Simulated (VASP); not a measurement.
## Cu2O (Cuprite): gap against volume and shear

How do the gap and the pressure of Cu2O (Cuprite) answer to a change of volume or shape? All runs use PBEsol. Left out of this account: 1 further run (fields: a reference on another mesh). The start is a cell from a database of measured crystal structures.

Method: PBEsol; plane waves and PAW (Cu, O), in VASP 6.6.1.

### Step 1. Starting point

Symmetry: Pn-3m, No. 224, cubic system. The conventional cell has a = 4.269 Å, b = 4.269 Å, c = 4.269 Å, α = 90.00°, β = 90.00°, γ = 90.00°. Cu has 2 O at 1.85 Å nearest. O has 4 Cu at 1.85 Å nearest. Farther neighbours and most contacts between anions are not listed.

### Step 2. Bands, cell as listed

The mesh alone shows little of the dispersion and can miss band extrema, so KPOINTS_OPT adds a path through the symmetry points after the self-consistent cycle. PBEsol restores the gradient expansion of exchange and is tuned for the cells of solids.

INCAR reads:

```
SYSTEM = Cu2O
PREC = Accurate
ENCUT = 520
EDIFF = 1E-06
NELM = 100
ISMEAR = -1
SIGMA = 0.05
LREAL = .FALSE.
ALGO = Normal
GGA = PS
NBANDS = 44
LASPH = .TRUE.
LORBIT = 11
LWAVE = .FALSE.
LCHARG = .FALSE.
KPAR = 4
```

POSCAR reads:

```
Cu2O
1.0
    4.2685000000      0.0000000000      0.0000000000
    0.0000000000      4.2685000000      0.0000000000
    0.0000000000      0.0000000000      4.2685000000
Cu O
4 2
Direct
    0.2500000000      0.2500000000      0.2500000000
    0.2500000000      0.7500000000      0.7500000000
    0.7500000000      0.7500000000      0.2500000000
    0.7500000000      0.2500000000      0.7500000000
    0.0000000000      0.0000000000      0.0000000000
    0.5000000000      0.5000000000      0.5000000000
```

KPOINTS reads:

```
Automatic mesh
0
Gamma
6 6 6
0 0 0
```

KPOINTS_OPT reads:

```
Line mode
16
Line-mode
Reciprocal
  0.00000000   0.00000000   0.00000000 GAMMA
  0.00000000   0.50000000   0.00000000 X

  0.00000000   0.50000000   0.00000000 X
  0.50000000   0.50000000   0.00000000 M

  0.50000000   0.50000000   0.00000000 M
  0.00000000   0.00000000   0.00000000 GAMMA

  0.00000000   0.00000000   0.00000000 GAMMA
  0.50000000   0.50000000   0.50000000 R

  0.50000000   0.50000000   0.50000000 R
  0.00000000   0.50000000   0.00000000 X

  0.50000000   0.50000000   0.00000000 M
  0.50000000   0.50000000   0.50000000 R
```

PAW data sets: Cu and O (PBE family, release 64).

The run is started by

```bash
$ mpirun -np 4 vasp_std
```

The log of the run:

```text
[banner, memory and clock lines left out]
running    4 mpi-ranks, on    1 nodes
 distrk:  each k-point on    1 cores,    4 groups
 distr:  one band on    1 cores,    1 groups

 POSCAR found type information on POSCAR CuO
 POSCAR found :  2 types and       6 ions
|                                                                             |
|               ----> ADVICE to this user running VASP <----                  |
|                                                                             |
|     You enforced a specific xc type in the INCAR file but a different       |
|     [... a line on the potential file left out ...]
|     I HOPE YOU KNOW WHAT YOU ARE DOING!                                     |
|                                                                             |

 LDA part: xc-table for (Slater+PW92), standard interpolation
 POSCAR, INCAR and KPOINTS ok, starting setup
 FFT: planning ... GRIDC
 FFT: planning ... GRID_SOFT
 FFT: planning ... GRID
 WAVECAR not read
 entering main loop
       N       E                     dE             d eps       ncg     rms          rms(c)
DAV:   1     0.551733328121E+03    0.55173E+03   -0.23607E+04  1776   0.199E+03
DAV:   2     0.635269393923E+02   -0.48821E+03   -0.44969E+03  1760   0.408E+02
DAV:   3    -0.302729417587E+02   -0.93800E+02   -0.87054E+02  1868   0.189E+02
DAV:   4    -0.361377742941E+02   -0.58648E+01   -0.57802E+01  2508   0.566E+01
DAV:   5    -0.362106743598E+02   -0.72900E-01   -0.72844E-01  2264   0.692E+00    0.192E+01
DAV:   6    -0.339637646841E+02    0.22469E+01   -0.43815E+01  2256   0.122E+02    0.136E+01
DAV:   7    -0.299586684086E+02    0.40051E+01   -0.12875E+01  2352   0.796E+01    0.282E+00
DAV:   8    -0.299791636896E+02   -0.20495E-01   -0.96340E-01  2440   0.598E+00    0.153E+00
DAV:   9    -0.299524950340E+02    0.26669E-01   -0.55798E-02  2204   0.264E+00    0.532E-01
DAV:  10    -0.299481388976E+02    0.43561E-02   -0.18291E-02  2404   0.197E+00    0.166E-01
DAV:  11    -0.299479519646E+02    0.18693E-03   -0.17618E-03  2580   0.493E-01    0.634E-02
DAV:  12    -0.299478852435E+02    0.66721E-04   -0.24458E-04  2464   0.168E-01    0.152E-02
DAV:  13    -0.299478861268E+02   -0.88326E-06   -0.52270E-05  2492   0.905E-02    0.605E-03
DAV:  14    -0.299478858429E+02    0.28382E-06   -0.42165E-06  1708   0.298E-02
   1 F= -.29947886E+02 E0= -.29947825E+02  d E =-.122393E-03
 Start KPOINTS_OPT (optional k-point list driver)
k-point batch [1-20\96]
       N       E                     dE             ncg
DAV:   1     0.118315407466E+05   -0.30607E+04     1788
DAV:   2     0.236076350467E+04   -0.94708E+04     1760
DAV:   3     0.558722483110E+03   -0.18020E+04     1876
DAV:   4     0.443230492029E+03   -0.11549E+03     2360
DAV:   5     0.441548149485E+03   -0.16823E+01     2112
DAV:   6     0.441509370945E+03   -0.38779E-01     2328
DAV:   7     0.441508077046E+03   -0.12939E-02     2156
DAV:   8     0.441508011475E+03   -0.65571E-04     2084
DAV:   9     0.441508007968E+03   -0.35068E-05     1548
DAV:  10     0.441508007561E+03   -0.40737E-06     1268
[...]
k-point batch [81-96\96]
       N       E                     dE             ncg
DAV:   1     0.140611385454E+05   -0.21070E+05     1424
DAV:   2     0.645509287651E+04   -0.76060E+04     1424
DAV:   3     0.505172154844E+04   -0.14034E+04     1504
DAV:   4     0.497675638808E+04   -0.74965E+02     1832
DAV:   5     0.497574037268E+04   -0.10160E+01     1696
DAV:   6     0.497571526257E+04   -0.25110E-01     1708
DAV:   7     0.497571420238E+04   -0.10602E-02     1696
DAV:   8     0.497571414528E+04   -0.57098E-04     1588
DAV:   9     0.497571414218E+04   -0.30969E-05     1312
DAV:  10     0.497571414184E+04   -0.34013E-06      916
```

Wall time 53 s (4 MPI ranks of Intel Xeon Platinum 8259CL at 2.50GHz (Skylake/Cascade Lake), shared host); peak memory 0.95 GiB.

The logs omit lines about the potential files and the build; timing stands in the text.

OUTCAR, selected parts (step 2):

```text
ion  position               nearest neighbor table
   1  0.250  0.250  0.250-   5 1.85   6 1.85
   2  0.250  0.750  0.750-   5 1.85   6 1.85
   3  0.750  0.750  0.250-   5 1.85   6 1.85
   4  0.750  0.250  0.750-   5 1.85   6 1.85
   5  0.000  0.000  0.000-   1 1.85   2 1.85   3 1.85   4 1.85
   6  0.500  0.500  0.500-   1 1.85   2 1.85   3 1.85   4 1.85

  LATTYP: Found a simple cubic cell.
 ALAT       =     4.2685000000

 Subroutine GETGRP returns: Found 48 space group operations
 (whereof 24 operations were pure point group operations)

The static configuration has the point symmetry T_d .
 The point group associated with its full space group is O_h .

 Found     20 irreducible k-points:

   k-points           NKPTS =     20   k-points in BZ     NKDIM =     20   number of bands    NBANDS=     44

   dimension x,y,z NGX =    32 NGY =   32 NGZ =   32
   dimension x,y,z NGXF=    64 NGYF=   64 NGZF=   64

   ENCUT  =  520.0 eV  38.22 Ry    6.18 a.u.   7.94  7.94  7.94*2*pi/ulx,y,z

   NELECT =      56.0000    total number of electrons

 k-points in reciprocal lattice and weights: Automatic mesh
   0.00000000  0.00000000  0.00000000       0.005
   0.16666667  0.00000000  0.00000000       0.028
   0.33333333  0.00000000  0.00000000       0.028
   0.50000000  0.00000000  0.00000000       0.014
   0.16666667  0.16666667  0.00000000       0.056
   0.33333333  0.16666667  0.00000000       0.111
   0.50000000  0.16666667  0.00000000       0.056
   0.33333333  0.33333333  0.00000000       0.056
   0.50000000  0.33333333  0.00000000       0.056
[...]
0.50000000  0.50000000  0.33333333       0.028
   0.50000000  0.50000000  0.50000000       0.005

 average (electrostatic) potential at core
       1 -65.9680       2 -65.9680       3 -65.9680       4 -65.9680       5 -72.0620
       6 -72.0620

 E-fermi :   4.8332

 k-point     1 :       0.0000    0.0000    0.0000
  band No.  band energies     occupation
    ...
     24       2.9879      2.00000
     25       2.9879      2.00000
     26       4.5396      1.99439
     27       4.5396      1.99439
     28       4.5396      1.99439
     29       5.0299      0.03838
     30       5.7425      0.00000
     31       5.7425      0.00000
     32      12.4077      0.00000
     33      12.4077      0.00000
    ...

 k-point     2 :       0.1667    0.0000    0.0000
  band No.  band energies     occupation
    ...
     24       2.9659      2.00000
     25       2.9659      2.00000
     26       3.6809      2.00000
     27       4.4714      1.99856
     28       4.4714      1.99856
     29       5.2723      0.00031
     30       6.1779      0.00000
     31       6.6561      0.00000
     32      11.9335      0.00000
     33      12.2777      0.00000
    ...

 k-point     3 :       0.3333    0.0000    0.0000
  band No.  band energies     occupation
    ...
     24       2.8911      2.00000
     25       3.1491      2.00000
     26       3.1491      2.00000
     27       4.2878      1.99996
     28       4.2878      1.99996
     29       5.9304      0.00000
     30       7.2534      0.00000
     31       7.2554      0.00000
     32      10.5039      0.00000
     33      12.0208      0.00000
    ...

  Total       -1.4968537     -1.4968537     -1.4968537     -0.0000000     -0.0000000     -0.0000000
  in kB      -30.8364281    -30.8364281    -30.8364281     -0.0000000     -0.0000000     -0.0000000
  external PRESSURE =     -30.8364281 kB  Pullay stress =       0.0000000 kB

  energy-cutoff  :      520.00
  volume of cell :       77.77
      direct lattice vectors                 reciprocal lattice vectors
     4.268500000  0.000000000  0.000000000     0.234274335  0.000000000  0.000000000
     0.000000000  4.268500000  0.000000000     0.000000000  0.234274335  0.000000000
     0.000000000  0.000000000  4.268500000     0.000000000  0.000000000  0.234274335

 POSITION                                       TOTAL-FORCE (eV/Angst)
 -----------------------------------------------------------------------------------
      1.06713      1.06713      1.06713        -0.000000     -0.000000     -0.000000
      1.06713      3.20138      3.20138         0.000000      0.000000     -0.000000
      3.20138      3.20138      1.06713         0.000000     -0.000000     -0.000000
      3.20138      1.06713      3.20138        -0.000000     -0.000000      0.000000
      0.00000      0.00000      0.00000        -0.000000      0.000000     -0.000000
      2.13425      2.13425      2.13425        -0.000000      0.000000     -0.000000
 -----------------------------------------------------------------------------------
    total drift:                               -0.000000      0.000000      0.000000

  FREE ENERGIE OF THE ION-ELECTRON SYSTEM (eV)
  ---------------------------------------------------
  free  energy   TOTEN  =       -29.9478858429 eV

  energy  without entropy=      -29.9477634498  energy(sigma->0) =      -29.94782465

 total charge
# of ion       s       p       d       tot
------------------------------------------
    1        0.426   0.327   9.221   9.974
    2        0.426   0.327   9.221   9.974
    3        0.426   0.327   9.221   9.974
    4        0.426   0.327   9.221   9.974
    5        1.538   3.462   0.000   5.000
    6        1.538   3.462   0.000   5.000
--------------------------------------------------
tot          4.779   8.233  36.883  49.895

[... 3 further parts left out ...]
```

The PAW data sets were made with PBE, which is usual practice but a small mismatch for other functionals. At this level the cell is under a tension of 3.1 GPa, so at these settings it is away from equilibrium.

This step gave:

```
SCF cycles                        : 14
electrons                         : 56
bands                             : 44
irreducible k-points              : 20
symmetry operations               : 48
free energy (TOTEN)               : -29.95 eV
energy at zero smearing           : -29.95 eV
Fermi energy                      : 4.833 eV
pressure                          : -3.084 GPa
metallic                          : no
least gap on mesh and path        : 0.4900 eV
least direct gap on mesh and path : 0.4903 eV
valence top at k                  : 0, 0, 0
conduction bottom at k            : 0, 0, 0
least direct gap at k             : 0, 0, 0
```

The electronic bands at the labelled points (eV, zero at the valence-band top; v1 is the highest filled band, c1 the lowest empty one):

| point | v4 | v3 | v2 | v1 | c1 | c2 | c3 | c4 |
| --- | --- | --- | --- | --- | --- | --- | --- | --- |
| Γ | -1.55 | 0.00 | 0.00 | 0.00 | 0.49 | 1.20 | 1.20 | 7.87 |
| 0.53 of the way | -1.51 | -1.44 | -0.17 | -0.17 | 1.09 | 2.23 | 2.62 | 6.74 |
| X | -1.18 | -1.18 | -0.40 | -0.40 | 2.22 | 2.22 | 4.19 | 4.19 |
| 0.53 of the way | -1.23 | -1.23 | -0.55 | -0.55 | 2.17 | 2.17 | 3.85 | 3.85 |
| M | -1.20 | -1.20 | -0.66 | -0.66 | 1.86 | 1.86 | 3.82 | 3.82 |
| 0.53 of the way | -1.51 | -1.19 | -0.55 | -0.25 | 1.33 | 2.47 | 3.03 | 5.60 |
| Γ | -1.55 | 0.00 | 0.00 | 0.00 | 0.49 | 1.20 | 1.20 | 7.87 |
| 0.47 of the way | -1.52 | -0.86 | -0.86 | -0.42 | 1.69 | 3.07 | 3.07 | 4.75 |
| R | -1.01 | -0.56 | -0.56 | -0.56 | 2.41 | 2.41 | 2.41 | 4.84 |
| 0.53 of the way | -1.31 | -1.10 | -0.67 | -0.56 | 2.28 | 2.78 | 3.13 | 4.42 |
| X | -1.18 | -1.18 | -0.40 | -0.40 | 2.22 | 2.22 | 4.19 | 4.19 |
| jump to M | -1.20 | -1.20 | -0.66 | -0.66 | 1.86 | 1.86 | 3.82 | 3.82 |
| 0.47 of the way | -0.97 | -0.97 | -0.85 | -0.59 | 1.69 | 3.31 | 3.33 | 3.33 |
| R | -1.01 | -0.56 | -0.56 | -0.56 | 2.41 | 2.41 | 2.41 | 4.84 |

Of the projections kept (Cu, O), the largest for each band there; the rest of the weight can lie on other orbitals:

```
point       v4       v3       v2       v1       c1       c2       c3       c4
    Γ  Cu 1.00  Cu 0.86  Cu 0.86  Cu 0.86  Cu 0.87  Cu 1.00  Cu 1.00  Cu 0.63
    X  Cu 0.84  Cu 0.84  Cu 0.87  Cu 0.87  Cu 0.64  Cu 0.64  Cu 1.00  Cu 1.00
    M  Cu 0.84  Cu 0.84  Cu 0.87  Cu 0.87  Cu 0.88  Cu 0.88  Cu 0.51  Cu 0.51
    Γ  Cu 1.00  Cu 0.86  Cu 0.86  Cu 0.86  Cu 0.87  Cu 1.00  Cu 1.00  Cu 0.63
    R  Cu 0.97  Cu 0.92  Cu 0.92  Cu 0.92  Cu 0.54  Cu 0.54  Cu 0.54  Cu 0.63
    X  Cu 0.84  Cu 0.84  Cu 0.87  Cu 0.87  Cu 0.64  Cu 0.64  Cu 1.00  Cu 1.00
```

The gap is 0.49 eV, direct at Γ.

(Part 1 of 4 ends here.)

[Lines on the potential files, build, host, timing and source positions are cut from VASP's logs without a mark.]

[Logs are printed without paths, hosts, clocks, repeated set-up lines and the standing remarks that a program may print on its own settings, such as how far it seeks lower states.]

[Hosts, paths, dates, database ids (printed as entryN), source tags and the programs' standing remarks are cut or masked in the printed files.]

[A measured line is paired with the nearest computed mode of its activity, which favours agreement.]

[In band tables of VASP the shares of atoms and orbitals are scaled to a sum of 1 inside the atoms' spheres.]
